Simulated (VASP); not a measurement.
# Nb2AlC: single point with r2SCAN

Nb2AlC:

```
CELL_PARAMETERS angstrom
3.12257 0.00000 0.00000
-1.56128 2.70422 0.00000
0.00000 0.00000 13.93807
ATOMIC_POSITIONS crystal
Al 0.33333 0.66667 0.75000
Al 0.66667 0.33333 0.25000
Nb 0.33333 0.66667 0.08913
Nb 0.66667 0.33333 0.58913
Nb 0.66667 0.33333 0.91087
Nb 0.33333 0.66667 0.41087
C 0.00000 0.00000 0.00000
C 0.00000 0.00000 0.50000
```

```json
{
 "Program": "VASP 6.6.1",
 "Task": "single point",
 "Functional": "r2SCAN",
 "Potentials or basis": "VASP PAW PBE potentials, release 64 (Al, Nb_sv, C)",
 "Cutoff": "520 eV",
 "k mesh": "12 × 12 × 4",
 "Occupations": "gaussian, width 0.1 eV",
 "Spin": "no spin polarisation",
 "Dipole correction": "no",
 "Further INCAR settings": "ALGO = Normal; EDIFF = 1e-06; NBANDS = 43"
}
```

| Property | Result |
| --- | --- |
| Pressure | -2.2 GPa |
| Largest force | 0.009 eV/Å |
| Band gap on the k mesh | zero (bands 33 and 34 overlap by 2.53 eV) |

Forces in eV/Å, atoms in the order of the input:
```
Al   0.000  0.000  0.000
Al   0.000  0.000  0.000
Nb   0.000  0.000  0.009
Nb   0.000  0.000  0.009
Nb   0.000  0.000 -0.009
Nb   0.000  0.000 -0.009
C    0.000  0.000  0.000
C    0.000  0.000  0.000
```

Stress tensor (GPa, compression positive):
```
-2.66  0.00  0.00
 0.00 -2.66  0.00
 0.00  0.00 -1.34
```

Levels at points of the mesh, in eV from the Fermi level:
| k point | band 29 | band 30 | band 31 | band 32 | band 33 | band 34 | band 35 | band 36 | band 37 | band 38 |
| --- | --- | --- | --- | --- | --- | --- | --- | --- | --- | --- |
| (0.00, 0.00, 0.00) | -1.52 | -0.87 | -0.30 | -0.30 | -0.26 | -0.26 | 1.04 | 1.04 | 1.15 | 1.15 |
| (0.50, 0.00, 0.00) | -3.05 | -2.82 | -1.62 | -1.50 | 1.11 | 1.49 | 1.75 | 1.85 | 1.96 | 2.25 |
| (0.00, 0.00, 0.50) | -1.09 | -1.09 | -0.28 | -0.28 | -0.28 | -0.28 | 1.09 | 1.09 | 1.09 | 1.09 |
| (0.50, 0.00, 0.50) | -3.00 | -3.00 | -1.56 | -1.56 | 1.56 | 1.56 | 1.69 | 1.69 | 1.92 | 1.92 |

It took 8.7 min on 1 thread of Intel(R) Xeon(R) 6975P-C (Granite Rapids), with other jobs on the host, peak memory 0.41 GiB.

Caveat: the PAW data sets were made with another functional, which shifts forces and pressure a little.
